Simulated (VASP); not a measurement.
# SnPt3 (Pm-3m) in VASP: further runs, part 2 of 2

VASP 6.6.1. Earlier steps stand in the parts before.

## Step 3: Relaxation of the atoms, r2SCAN

This run uses another cell than the first one, of 16.30 Å³/atom.

Input file POSCAR:

```
SnPt3
1.0
    4.0252047400      0.0000000000      0.0000000000
    0.0000000000      4.0252047400      0.0000000000
    0.0000000000      0.0000000000      4.0252047400
Sn Pt
1 3
Direct
    0.0000000000      0.0000000000      0.0000000000
    0.0000000000      0.5000000000      0.5000000000
    0.5000000000      0.0000000000      0.5000000000
    0.5000000000      0.5000000000      0.0000000000
```

Input file INCAR.step1:

```
SYSTEM = SnPt3
ALGO = Normal
EDIFF = 1E-4
ENCUT = 520
GGA = PE
ISMEAR = -1
LASPH = .TRUE.
LCHARG = .FALSE.
LREAL = .FALSE.
LWAVE = .TRUE.
NELM = 100
PREC = Accurate
SIGMA = 0.1
```

Input file INCAR.step2:

```
SYSTEM = SnPt3
ALGO = Normal
EDIFF = 1E-6
EDIFFG = -0.01
ENCUT = 520
IBRION = 2
ISIF = 2
ISMEAR = -1
ISTART = 1
LASPH = .TRUE.
LCHARG = .FALSE.
LMIXTAU = .TRUE.
LREAL = .FALSE.
LWAVE = .FALSE.
METAGGA = R2SCAN
NELM = 100
NSW = 50
PREC = Accurate
SIGMA = 0.1
```

Input file KPOINTS:

```
k-points
0
G
  8 8 8
  0 0 0
```

Potentials or basis: VASP PAW PBE potentials, release 64 (Sn_d, Pt).

Run with:

```console
> cat potpaw_PBE.64/Sn_d/POTCAR potpaw_PBE.64/Pt/POTCAR > POTCAR
> cp INCAR.step1 INCAR
> mpirun -np 1 vasp_std > vasp.out
> cp INCAR.step2 INCAR
> mpirun -np 1 vasp_std > vasp.out
```

OUTCAR:

```text
SYSTEM = SnPt3
   EDIFF = 1E-6
   EDIFFG = -0.01
   ENCUT = 520
   IBRION = 2
   ISIF = 2
   ISMEAR = -1
   ISTART = 1
   LASPH = .TRUE.
   LREAL = .FALSE.
   METAGGA = R2SCAN
   NELM = 100
   NSW = 50
   PREC = Accurate

 ion  position               nearest neighbor table
   1  0.000  0.000  0.000-   2 2.85   3 2.85   4 2.85   2 2.85   3 2.85   2 2.85   4 2.85   2 2.85
                             3 2.85   4 2.85   3 2.85   4 2.85
   2  0.000  0.500  0.500-   1 2.85   3 2.85   4 2.85   1 2.85   4 2.85   1 2.85   3 2.85   1 2.85
                             3 2.85   4 2.85   4 2.85   3 2.85
   3  0.500  0.000  0.500-   1 2.85   2 2.85   4 2.85   1 2.85   4 2.85   2 2.85   4 2.85   4 2.85
                             1 2.85   2 2.85   1 2.85   2 2.85
   4  0.500  0.500  0.000-   1 2.85   2 2.85   3 2.85   2 2.85   3 2.85   1 2.85   3 2.85   3 2.85
                             1 2.85   2 2.85   2 2.85   1 2.85

  LATTYP: Found a simple cubic cell.
 ALAT       =     4.0252047400

  Lattice vectors:

 A1 = (   4.0252047400,   0.0000000000,   0.0000000000)
 A2 = (   0.0000000000,   4.0252047400,   0.0000000000)
 A3 = (   0.0000000000,   0.0000000000,   4.0252047400)

Analysis of symmetry for initial positions (statically):
=====================================================================
[... 183 lines left out ...]

 k-point     1 :       0.0000    0.0000    0.0000
  band No.  band energies     occupation
      1     -11.2433      2.00000
      2     -11.2433      2.00000
      3     -11.2327      2.00000
      4     -11.2327      2.00000
      5     -11.2327      2.00000
      6      -0.7743      2.00000
[... 685 lines left out ...]
     25      15.1057      0.00000
     26      17.1698      0.00000

 [... further k-points ...]

------------------------ aborting loop because EDIFF is reached ----------------------------------------

  FORCE on cell =-STRESS in cart. coord.  units (eV):
  Direction    XX          YY          ZZ          XY          YZ          ZX
  --------------------------------------------------------------------------------------
  -------------------------------------------------------------------------------------
  Total        0.2688858      0.2688858      0.2688858      0.0000000      0.0000000      0.0000000
  in kB        6.6056340      6.6056340      6.6056340      0.0000000      0.0000000      0.0000000
  external PRESSURE =       6.6056340 kB  Pullay stress =       0.0000000 kB

 VOLUME and BASIS-vectors are now :
 -----------------------------------------------------------------------------
  energy-cutoff  :      520.00
  volume of cell :       65.22
      direct lattice vectors                 reciprocal lattice vectors
     4.025204740  0.000000000  0.000000000     0.248434568  0.000000000  0.000000000
     0.000000000  4.025204740  0.000000000     0.000000000  0.248434568  0.000000000
     0.000000000  0.000000000  4.025204740     0.000000000  0.000000000  0.248434568

 POSITION                                       TOTAL-FORCE (eV/Angst)
 -----------------------------------------------------------------------------------
      0.00000      0.00000      0.00000         0.000000      0.000000      0.000000
      0.00000      2.01260      2.01260         0.000000      0.000000      0.000000
      2.01260      0.00000      2.01260         0.000000      0.000000      0.000000
      2.01260      2.01260      0.00000         0.000000      0.000000      0.000000
 -----------------------------------------------------------------------------------
    total drift:                                0.000000      0.000000     -0.000000

  FREE ENERGIE OF THE ION-ELECTRON SYSTEM (eV)
  ---------------------------------------------------
  free  energy   TOTEN  =      -180.8325994905 eV

  energy  without entropy=     -180.7929704329  energy(sigma->0) =     -180.81278496

 reached required accuracy - stopping structural energy minimisation
```

OUTCAR.step1:

```text
SYSTEM = SnPt3
   EDIFF = 1E-4
   ENCUT = 520
   GGA = PE
   ISMEAR = -1
   LASPH = .TRUE.
[... 928 lines left out ...]
      0.00000      2.01260      2.01260         0.000000      0.000000      0.000000
      2.01260      0.00000      2.01260         0.000000      0.000000      0.000000
      2.01260      2.01260      0.00000         0.000000      0.000000      0.000000
 -----------------------------------------------------------------------------------
    total drift:                                0.000000      0.000000     -0.000000

  FREE ENERGIE OF THE ION-ELECTRON SYSTEM (eV)
  ---------------------------------------------------
  free  energy   TOTEN  =       -23.6113289601 eV

  energy  without entropy=      -23.5693398504  energy(sigma->0) =      -23.59033441
```

It took 3.2 min on 1 thread of Oxide Virtual Turin-like, shared host; peak memory 0.17 GiB.

Results:

```yaml
Free_energy: -180.8326 eV
Pressure_after_relaxing: 0.7 GPa
Band_gap_on_the_k_mesh: zero (bands 22 and 23 overlap by 0.48 eV)
```

Final structure:
```
Sn Pt
1.0
     4.02520    0.00000    0.00000
     0.00000    4.02520    0.00000
     0.00000    0.00000    4.02520
Sn Pt
1 3
Direct
  0.00000 0.00000 0.00000
  0.00000 0.50000 0.50000
  0.50000 0.00000 0.50000
  0.50000 0.50000 0.00000
```

Caveat: the relaxation stopped at its first step, so nothing moved; the PAW data sets were made with another functional, which shifts forces and pressure a little; spin-orbit coupling is left out, which moves the levels of the heavy elements.

## Step 4: Relaxation of the atoms, r2SCAN

This run uses another cell than the first one, of 16.63 Å³/atom.

Input file POSCAR:

```
SnPt3
1.0
    4.0518625100      0.0000000000      0.0000000000
    0.0000000000      4.0518625100      0.0000000000
    0.0000000000      0.0000000000      4.0518625100
Sn Pt
1 3
Direct
    0.0000000000      0.0000000000      0.0000000000
    0.0000000000      0.5000000000      0.5000000000
    0.5000000000      0.0000000000      0.5000000000
    0.5000000000      0.5000000000      0.0000000000
```

Input file INCAR.step1:

```
ALGO = Normal
EDIFF = 1E-4
ENCUT = 520
GGA = PE
ISMEAR = -1
LASPH = True
LCHARG = False
LREAL = False
LWAVE = True
NELM = 80
PREC = Accurate
SIGMA = 0.1
```

Input file INCAR.step2:

```
ALGO = Normal
EDIFF = 1E-6
EDIFFG = -0.01
ENCUT = 520
IBRION = 2
ISIF = 2
ISMEAR = -1
ISTART = 1
LASPH = True
LCHARG = False
LMIXTAU = True
LREAL = False
LWAVE = False
METAGGA = R2SCAN
NELM = 80
NSW = 50
PREC = Accurate
SIGMA = 0.1
```

Input file KPOINTS:

```
k-points
0
Gamma
  8 8 8
```

Run with:

```console
> cat potpaw_PBE.64/Sn_d/POTCAR potpaw_PBE.64/Pt/POTCAR > POTCAR
> cp INCAR.step1 INCAR
> mpirun -np 1 vasp_std > vasp.out
> cp INCAR.step2 INCAR
> mpirun -np 1 vasp_std > vasp.out
```

Run time: 4.4 min. Hardware: 1 thread of Oxide Virtual Turin-like, shared host; peak memory 0.17 GiB.

It converged, with:

```
Free energy             : -180.8210 eV
Pressure after relaxing : -3.6 GPa
Band gap on the k mesh  : zero (bands 22 and 23 overlap by 0.47 eV)
```

Final structure:
```cif
data_structure
_symmetry_space_group_name_H-M 'P 1'
_symmetry_Int_Tables_number 1
_cell_length_a 4.0519
_cell_length_b 4.0519
_cell_length_c 4.0519
_cell_angle_alpha 90.000
_cell_angle_beta 90.000
_cell_angle_gamma 90.000
_cell_volume 66.52
loop_
_atom_site_label
_atom_site_type_symbol
_atom_site_fract_x
_atom_site_fract_y
_atom_site_fract_z
_atom_site_occupancy
Sn1 Sn 0.00000 0.00000 0.00000 1
Pt1 Pt 0.00000 0.50000 0.50000 1
Pt2 Pt 0.50000 0.00000 0.50000 1
Pt3 Pt 0.50000 0.50000 0.00000 1
```

Levels at points of the mesh, in eV from the Fermi level:
| k point | band 20 | band 21 | band 22 | band 23 | band 24 | band 25 |
| --- | --- | --- | --- | --- | --- | --- |
| (0.00, 0.00, 0.00) | -1.18 | -0.50 | 0.09 | 0.09 | 0.09 | 3.01 |
| (0.50, 0.00, 0.00) | -2.38 | -1.22 | 0.09 | 2.00 | 4.03 | 4.03 |
| (0.50, 0.50, 0.00) | -2.13 | -1.89 | -1.56 | 0.87 | 0.87 | 5.43 |
| (0.50, 0.50, 0.50) | -2.14 | -0.50 | -0.37 | -0.37 | -0.37 | 0.93 |

Caveat: the relaxation stopped at its first step, so nothing moved; the PAW data sets were made with another functional, which shifts forces and pressure a little; spin-orbit coupling is left out, which moves the levels of the heavy elements.

## Step 5: Summary

| cell | gap on the mesh (eV) | pressure (GPa) |
| --- | --- | --- |
| atoms relaxed from a = 3.971 Å, 4 atoms | none | 11.0 |
| atoms relaxed from a = 4.025 Å, 4 atoms | none | 0.7 |
| atoms relaxed from a = 4.052 Å, 4 atoms | none | -3.6 |

Alike in all rows: task relaxation of the atoms; level r2SCAN; potentials or basis VASP PAW PBE potentials, release 64 (Sn_d, Pt); no spin polarisation; k mesh 8 × 8 × 8; cutoff (eV) 520; smearing fermi-dirac 0.1 eV.

Caveats: the relaxation stopped at its first step, so nothing moved; the PAW data sets were made with another functional, which shifts forces and pressure a little; spin-orbit coupling is left out, which moves the levels of the heavy elements.

Absolute energies hang on the potentials; compare differences alone.
